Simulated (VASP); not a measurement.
# Si (I4_1/amd) in VASP: notebook, part 2 of 2

VASP 6.6.1.

**4. Single point, PBE (22.42 Å³/atom)**

INCAR

```
SYSTEM = Si
ALGO = Normal ; EDIFF = 1E-6
ENCUT = 520 ; GGA = PE
ISIF = 2 ; ISMEAR = 0
LASPH = .True. ; LCHARG = .True.
LELF = .True. ; LREAL = .False.
LVHAR = .True. ; LWAVE = .False.
NBANDS = 11 ; NELM = 60
PREC = Accurate ; SIGMA = 0.05
```

KPOINTS

```
k-points
0
Gamma
  10 10 10
  0 0 0
```

POSCAR

```
Si
1.0
    0.0000000000      2.9598576950      2.5587969773
    2.9598576950      0.0000000000      2.5587969773
    2.9598576950      2.9598576950      0.0000000000
Si
2
Direct
    0.5000000000      0.5000000000      0.5000000000
    0.7500000000      0.7500000000      0.7500000000
```

Potentials or basis: VASP PAW PBE potentials, release 64 (Si).

The run is started by

```console
$ cat potpaw_PBE.64/Si/POTCAR > POTCAR
$ mpirun -np 1 vasp_std > vasp.out
```

OUTCAR:

```text
SYSTEM = Si
   EDIFF = 1E-6
   ENCUT = 520
   GGA = PE
   ISIF = 2
   ISMEAR = 0
   LASPH = .True.
   LREAL = .False.
   NELM = 60
   PREC = Accurate

 ion  position               nearest neighbor table
   1  0.500  0.500  0.500-   2 2.45   2 2.45   2 2.45   2 2.45
   2  0.750  0.750  0.750-   1 2.45   1 2.45   1 2.45   1 2.45

  LATTYP: Found a body centered tetragonal cell.
 ALAT       =     4.1858708950
 C/A-ratio  =     1.2225876247

  Lattice vectors:

 A1 = (   0.0000000000,  -2.9598576950,  -2.5587969773)
 A2 = (   0.0000000000,   2.9598576950,  -2.5587969773)
 A3 = (   2.9598576950,   0.0000000000,   2.5587969773)

Analysis of symmetry for initial positions (statically):
=====================================================================
 Subroutine PRICEL returns:
 Original cell was already a primitive cell.

 Routine SETGRP: Setting up the symmetry group for a
 body centered tetragonal supercell.

 Subroutine GETGRP returns: Found 16 space group operations
 (whereof  8 operations were pure point group operations)
 out of a pool of 16 trial point group operations.

The static configuration has the point symmetry D_2d.
 The point group associated with its full space group is D_4h.

Analysis of symmetry for dynamics (positions and initial velocities):
=====================================================================
 Subroutine PRICEL returns:
 Original cell was already a primitive cell.

 Routine SETGRP: Setting up the symmetry group for a
 body centered tetragonal supercell.

 Subroutine GETGRP returns: Found 16 space group operations
 (whereof  8 operations were pure point group operations)
 out of a pool of 16 trial point group operations.

The dynamic configuration has the point symmetry D_2d.
 The point group associated with its full space group is D_4h.

 Subroutine INISYM returns: Found 16 space group operations
 (whereof  8 operations are pure point group operations),
 and found     1 'primitive' translations

----------------------------------------------------------------------------------------

                                     Primitive cell

  volume of cell :      44.8340

  direct lattice vectors                    reciprocal lattice vectors
     0.000000000  2.959857695  2.558796977    -0.168927040  0.168927040  0.195404327
     2.959857695  0.000000000  2.558796977     0.168927040 -0.168927040  0.195404327
     2.959857695  2.959857695  0.000000000     0.168927040  0.168927040 -0.195404327

  length of vectors
     3.912569430  3.912569430  4.185870895     0.308634963  0.308634963  0.308634963

  position of ions in fractional coordinates (direct lattice)
     0.500000000  0.500000000  0.500000000
     0.750000000  0.750000000  0.750000000

  ion indices of the primitive-cell ions
   primitive index   ion index
                 1           1
                 2           2

----------------------------------------------------------------------------------------

 KPOINTS: k-points

Automatic generation of k-mesh.
 Grid dimensions read from file:
 generate k-points for:   10   10   10

 Generating k-lattice:

  Cartesian coordinates                     Fractional coordinates (reciprocal lattice)
    -0.016892704  0.016892704  0.019540433     0.100000000  0.000000000  0.000000000
     0.016892704 -0.016892704  0.019540433     0.000000000  0.100000000  0.000000000
     0.016892704  0.016892704 -0.019540433    -0.000000000 -0.000000000  0.100000000

  Length of vectors
     0.030863496  0.030863496  0.030863496

  Shift w.r.t. Gamma in fractional coordinates (k-lattice)
     0.000000000  0.000000000  0.000000000

 Subroutine IBZKPT returns following result:
 ===========================================

 Found    102 irreducible k-points:

 Following reciprocal coordinates:
            Coordinates               Weight
  0.000000  0.000000  0.000000      1.000000
  0.100000  0.000000  0.000000      8.000000
  0.200000  0.000000  0.000000      8.000000
  0.300000 -0.000000  0.000000      8.000000
  0.400000  0.000000  0.000000      8.000000
  0.500000  0.000000  0.000000      4.000000
[... 16 lines left out ...]
  0.300000  0.300000  0.000000      2.000000
  0.400000  0.300000  0.000000      8.000000
 [... further k-points ...]
   k-points           NKPTS =    102   k-points in BZ     NKDIM =    102   number of bands    NBANDS=     11
   number of dos      NEDOS =    301   number of ions     NIONS =      2
   total plane-waves  NPLWV =  28800
   dimension x,y,z NGX =    30 NGY =   30 NGZ =   32
   dimension x,y,z NGXF=    60 NGYF=   60 NGZF=   64
   ions per type =               2
   NGX,Y,Z   is equivalent  to a cutoff of  12.75, 12.75, 12.71 a.u.
   NGXF,Y,Z  is equivalent  to a cutoff of  25.49, 25.49, 25.42 a.u.
 SYSTEM =  Si
   PREC   = accura    normal or accurate (medium, high low for compatibility)
   ISTART =      0    job   : 0-new  1-cont  2-samecut
   ICHARG =      2    charge: 1-file 2-atom 10-const
   ISPIN  =      1    spin polarized calculation?
   LNONCOLLINEAR =      F non collinear calculations
   LSORBIT =      F    spin-orbit coupling
   LASPH  =      T    aspherical Exc in radial PAW
   ENCUT  =  520.0 eV  38.22 Ry    6.18 a.u.   7.27  7.27  7.78*2*pi/ulx,y,z
   NELM   =     60;   NELMIN=  2; NELMDL= -5     # of ELM steps
   EDIFF  = 0.1E-05   stopping-criterion for ELM
   LREAL  =      F    real-space projection
   EDIFFG = 0.1E-04   stopping-criterion for IOM
   NSW    =      0    number of steps for IOM
   IBRION =     -1    ionic relax: 0-MD 1-quasi-New 2-CG
   NFREE  =      0    steps in history (QN), initial steepest desc. (CG)
   ISIF   =      2    stress and relaxation
   ISYM   =      2    0-nonsym 1-usesym 2-fastsym
   POTIM  = 0.5000    time-step for ionic-motion
   TEBEG  =    0.0;   TEEND  =   0.0 temperature during run
   PSTRESS=    0.0 pullay stress
   NELECT =       8.0000    total number of electrons
   NUPDOWN=      -1.0000    fix difference up-down
   EMIN   =  10.00;   EMAX   =-10.00  energy-range for DOS
   EFERMI =   0.00;   METHOD = LEGACY
   ISMEAR =     0;   SIGMA  =   0.05  broadening in eV -4-tet -1-fermi 0-gaus
   EFERMI_NEDOS =   21; number of points for ismear=-14 and -15
   IALGO  =     38    algorithm
   IMIX   =      4    mixing-type and parameters
     AMIX     =   0.40;   BMIX     =  1.00
     AMIX_MAG =   1.60;   BMIX_MAG =  1.00
  volume/ion in A,a.u.               =      22.42       151.28
  Fermi-wavevector in a.u.,A,eV,Ry     =   0.921656  1.741678 11.557474  0.849450
  Thomas-Fermi vector in A             =   2.047097
   LORBIT       =      0    0 simple, 1 ext, 2 COOP (PROOUT), +10 PAW based schemes
   GGA     = PE    functional components
   LHFCALC =     F    Hartree Fock is set to
   AEXX    =    0.0000 exact exchange contribution
   IVDW    =     0    specifies the selected vdW correction
   LEPSILON=     F    determine dielectric tensor
   LRPA    =     F    only Hartree local field effects (RPA)
 non-spin polarized calculation
 Gauss-broadening in eV      SIGMA  =   0.05
  energy-cutoff  :      520.00
  volume of cell :       44.83
 maximum number of plane-waves:      1225
 NGX is ok and might be reduce to    30
   NGX = 15   NGY = 15   NGZ = 15

 number of electron       8.0000000 magnetization

 Free energy of the ion-electron system (eV)
  ---------------------------------------------------
  ext. energy  EPLUGINS =         0.00000000
  ---------------------------------------------------
  free energy    TOTEN  =       -10.60282517 eV

  energy without entropy =      -10.60249560  energy(sigma->0) =      -10.60266039

 E-fermi :   4.9781     XC(G=0):  -9.0009

 val. band max:        4.9650648895   @ k =   0.1000   0.0000   0.0000
 cond. band min:       5.0212599909   @ k =   0.5000   0.5000   0.0000
 fundamental gap:      0.0561951013
 Fermi energy:         4.9780731417

 k-point     1 :       0.0000    0.0000    0.0000
  band No.  band energies     occupation
      1      -6.4505      2.00000
      2       4.4982      2.00000
      3       4.4982      2.00000
      4       5.3284      0.00000
      5       6.6819      0.00000
      6       6.9797      0.00000
      7       7.5604      0.00000
      8       7.5604      0.00000
      9      11.2851      0.00000
     10      12.2971      0.00000
     11      13.2152      0.00000
[... 309 lines left out ...]
 k-point    24 :       0.4000    0.3000    0.0000
  band No.  band energies     occupation
      1      -4.2091      2.00000
      2      -0.2015      2.00000
      3       1.9503      2.00000
      4       2.0364      2.00000
      5       5.1325      0.00001
      6       6.8189      0.00000
      7      11.1934      0.00000
      8      11.2363      0.00000
      9      14.5116      0.00000
     10      14.6678      0.00000
     11      16.8496      0.00000

 [... further k-points ...]
[... 5 lines left out ...]
  --------------------------------------------------------------------------------------
  -------------------------------------------------------------------------------------
  Total       -2.9572004     -2.9572004     -0.0378876      0.0000000     -0.0000000      0.0000000
  in kB     -105.6778206   -105.6778206     -1.3539437      0.0000000     -0.0000000      0.0000000
  external PRESSURE =     -70.9031949 kB  Pullay stress =       0.0000000 kB

 VOLUME and BASIS-vectors are now :
 -----------------------------------------------------------------------------
  energy-cutoff  :      520.00
  volume of cell :       44.83
      direct lattice vectors                 reciprocal lattice vectors
     0.000000000  2.959857695  2.558796977    -0.168927040  0.168927040  0.195404327
     2.959857695  0.000000000  2.558796977     0.168927040 -0.168927040  0.195404327
     2.959857695  2.959857695  0.000000000     0.168927040  0.168927040 -0.195404327

 POSITION                                       TOTAL-FORCE (eV/Angst)
 -----------------------------------------------------------------------------------
      2.95986      2.95986      2.55880        -0.000000     -0.000000      0.000000
      4.43979      4.43979      3.83820         0.000000      0.000000     -0.000000
 -----------------------------------------------------------------------------------
    total drift:                                0.000000     -0.000000     -0.000000

  FREE ENERGIE OF THE ION-ELECTRON SYSTEM (eV)
  ---------------------------------------------------
  free  energy   TOTEN  =       -10.6028251741 eV

  energy  without entropy=      -10.6024955969  energy(sigma->0) =      -10.60266039
```

OSZICAR:

```text
N       E                     dE             d eps       ncg     rms          rms(c)
DAV:   1     0.886997834319E+01    0.88700E+01   -0.32743E+03  2244   0.584E+02
DAV:   2    -0.101256449669E+02   -0.18996E+02   -0.18439E+02  2969   0.851E+01
DAV:   3    -0.107177731438E+02   -0.59213E+00   -0.58404E+00  2977   0.133E+01
DAV:   4    -0.107220478401E+02   -0.42747E-02   -0.42740E-02  2661   0.139E+00
DAV:   5    -0.107220980969E+02   -0.50257E-04   -0.50256E-04  2884   0.142E-01    0.412E+00
DAV:   6    -0.106418333749E+02    0.80265E-01   -0.40945E-02  2540   0.836E-01    0.248E+00
DAV:   7    -0.106015473788E+02    0.40286E-01   -0.87263E-02  2571   0.132E+00    0.139E-01
DAV:   8    -0.106026641825E+02   -0.11168E-02   -0.47343E-03  2537   0.357E-01    0.699E-02
DAV:   9    -0.106028042767E+02   -0.14009E-03   -0.19043E-04  2773   0.839E-02    0.575E-02
DAV:  10    -0.106028253812E+02   -0.21105E-04   -0.28998E-05  2658   0.292E-02    0.743E-03
DAV:  11    -0.106028251741E+02    0.20714E-06   -0.88066E-07  2753   0.505E-03
   1 F= -.10602825E+02 E0= -.10602660E+02  d E =-.329577E-03
```

It took 21 s on 1 thread of AMD EPYC 9R45 (Zen 5), shared host; peak memory 0.15 GiB.

Results:

* Free energy: -10.6028 eV
* Pressure: -7.1 GPa
* Band gap on the k mesh: zero (bands 4 and 5 overlap by 0.61 eV)

Caveat: the cell stands under tension; semilocal functionals underestimate gaps, so a narrow gap can read as zero.

**5. Single point, PBE (22.91 Å³/atom)**

This run uses another cell than the first one, of 22.91 Å³/atom.

INCAR

```
SYSTEM = Si
  ALGO = Normal
  EDIFF = 1E-6
  ENCUT = 520
  GGA = PE
  ISIF = 2
  ISMEAR = 0
  LASPH = .TRUE.
  LCHARG = .TRUE.
  LELF = .TRUE.
  LREAL = .FALSE.
  LVHAR = .TRUE.
  LWAVE = .FALSE.
  NBANDS = 11
  NELM = 80
  PREC = Accurate
  SIGMA = 0.05
```

KPOINTS

```
k-points
0
G
  10 10 10
  0 0 0
```

POSCAR

```
Si
1.0
    0.0000000000      2.9097760035      2.7055097281
    2.9097760035      0.0000000000      2.7055097281
    2.9097760035      2.9097760035      0.0000000000
Si
2
Direct
    0.5000000000      0.5000000000      0.5000000000
    0.7500000000      0.7500000000      0.7500000000
```

The run is started by

```console
$ cat potpaw_PBE.64/Si/POTCAR > POTCAR
$ mpirun -np 1 vasp_std > vasp.out
```

Wall time 29 s (1 thread of Intel Xeon Platinum 8375C at 2.90GHz (Ice Lake), shared host); peak memory 0.18 GiB.

The run converged. Its results:

* Free energy: -10.6718 eV
* Pressure: -7.9 GPa
* Band gap on the k mesh: 0.09 eV (least direct gap 1.54 eV)

Stress tensor (GPa, compression positive):
```
-9.94  0.00  0.00
 0.00 -9.94  0.00
 0.00  0.00 -3.94
```

Levels at points of the mesh, in eV from the valence-band top:
```csv
k point,band 2,band 3,band 4,band 5,band 6,band 7
"(0.00, 0.00, 0.00)",-0.44,-0.44,0.00,1.54,2.03,2.32
"(0.50, 0.00, 0.00)",-6.69,-1.66,-1.09,0.66,2.85,3.42
"(0.50, 0.50, 0.00)",-7.48,-3.12,-3.12,0.31,0.31,8.66
"(0.50, 0.00, 0.50)",-7.82,-2.63,-2.63,0.83,0.83,8.34
```

Caveat: the cell stands under tension. A k mesh can miss the band edges.

**6. Single point, PBE (18.98 Å³/atom)**

This run uses another cell than the first one, of 18.98 Å³/atom.

INCAR

```
PREC = Accurate ; ENCUT = 520
EDIFF = 1E-6 ; ISMEAR = 0
SIGMA = 0.05 ; LREAL = F
LASPH = T ; NELM = 60
ALGO = Normal ; ISIF = 2
LWAVE = F ; LCHARG = T
GGA = PE ; LELF = T
LVHAR = T ; NBANDS = 11
```

KPOINTS

```
regular mesh
0
Gamma
  10 10 10
```

POSCAR

```
Si
1.0
    0.0000000000      2.6035260721      2.8000922905
    2.6035260721      0.0000000000      2.8000922905
    2.6035260721      2.6035260721      0.0000000000
Si
2
Direct
    0.5000000000      0.5000000000      0.5000000000
    0.7500000000      0.7500000000      0.7500000000
```

Potentials or basis: VASP PAW PBE potentials, release 64 (Si).

The run is started by

```console
$ cat potpaw_PBE.64/Si/POTCAR > POTCAR
$ mpirun -np 1 vasp_std > vasp.out
```

Wall time 33 s (1 thread of Intel Xeon Platinum 8259CL at 2.50GHz (Skylake/Cascade Lake), shared host); peak memory 0.16 GiB.

The run converged. Its results:

| Property | Result |
| --- | --- |
| Free energy | -10.7391 eV |
| Pressure | 7.5 GPa |
| Band gap on the k mesh | 0.08 eV (least direct gap 2.33 eV) |

Stress tensor (GPa, compression positive):
```
10.16  0.00  0.00
 0.00 10.16  0.00
 0.00  0.00  2.26
```

Levels at points of the mesh, in eV from the valence-band top:
```csv
k point,band 1,band 2,band 3,band 4,band 5,band 6,band 7,band 8,band 9
"(0.00, 0.00, 0.00)",-12.53,-0.58,0.00,0.00,2.33,2.33,2.58,3.70,6.85
"(0.50, 0.00, 0.00)",-10.05,-7.42,-1.82,-1.05,1.28,3.09,3.43,7.65,10.13
"(0.50, 0.50, 0.00)",-8.49,-8.49,-2.78,-2.78,0.81,0.81,10.45,10.45,10.73
"(0.50, 0.00, 0.50)",-8.03,-8.03,-3.36,-3.36,0.21,0.21,9.63,9.63,11.72
```

Caveat: the cell stands under pressure.

**7. Summary**

```tsv
cell	gap on the mesh (eV)	pressure (GPa)
a = 3.900, b = 3.900, c = 4.237 Å, angles 57.1, 57.1, 65.8°, 2 atoms	none	-7.4
a = 4.144, b = 4.144, c = 3.753 Å, angles 63.1, 63.1, 53.8°, 2 atoms	none	-7.0
a = 3.913, b = 3.913, c = 4.186 Å, angles 57.7, 57.7, 64.7°, 2 atoms	none	-7.1
a = 3.973, b = 3.973, c = 4.115 Å, angles 58.8, 58.8, 62.4°, 2 atoms	0.09	-7.9
a = 3.823, b = 3.823, c = 3.682 Å, angles 61.2, 61.2, 57.6°, 2 atoms	0.08	7.5
```

Alike in all rows: task single point; level PBE; potentials or basis VASP PAW PBE potentials, release 64 (Si); no spin polarisation; k mesh 10 × 10 × 10; cutoff (eV) 520; smearing gaussian 0.05 eV.

Caveats: the cell stands under tension (at least some runs); semilocal functionals underestimate gaps, so a narrow gap can read as zero (at least some runs); the cell stands under pressure (at least some runs).

Total energies depend on the potentials used, so only differences within one code and one set of settings carry meaning.
